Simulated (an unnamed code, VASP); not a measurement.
## KPdN: VASP beside the unnamed code

```
Pd K N
1.0
     3.76301    0.00000    0.00000
     0.00000    9.09220    0.00000
    -0.00674    0.00000    3.77543
Pd K N
2 2 2
Direct
  0.50000 0.50000 0.50000
  0.50000 0.00000 0.50000
  0.00000 0.74977 0.00000
  0.00000 0.25023 0.00000
  0.00000 0.50000 0.50000
  0.50000 0.00000 0.00000
```

The cell comes from a database or a generator and needn't be the stable form of this composition.

Alike in both runs: task single point; functional PBE; k mesh 7 × 3 × 7; occupations fermi-dirac, width 0.05 eV; no spin polarisation.

|  | VASP | unnamed code |
| --- | --- | --- |
| version | VASP 6.6.1 | unnamed code |
| potentials or method | VASP PAW PBE potentials, release 64 (Pd, K_sv, N) | unnamed-code PAW |
| plane-wave cutoff (eV) | 520 | 420 |
| valence electrons in the cell | 48 | 64 |

VASP gave:

| Property | Result |
| --- | --- |
| gap on the k mesh at the Fermi level (eV) | none |
| pressure (GPa) | -1.1 |
| largest component of the traceless stress (GPa) | 1.01 |

**Question.** Estimate the unnamed code's values.

**Answer.** gap on the k mesh at the Fermi level (eV): none; pressure (GPa): -0.9; largest component of the traceless stress (GPa): 0.81.

A gap of «none» marks a metal or a gap that the smearing closes. The two sets of potentials don't hold the same shells in valence.

How long it took:

- unnamed code: 22 s of wall time on 2 threads of an Intel Xeon at 2.5 GHz (Skylake/Cascade Lake), started by `dft run input.yaml --threads 2 --pin off --max-ram 5120MiB --backend cpu --events-out ev --progress --plain --runs-dir out`.

Each time is that of a single run on a shared host, so it is rough. A run may also have computed things that aren't shown. The unnamed code was a development build. These times show the scale of the cost.
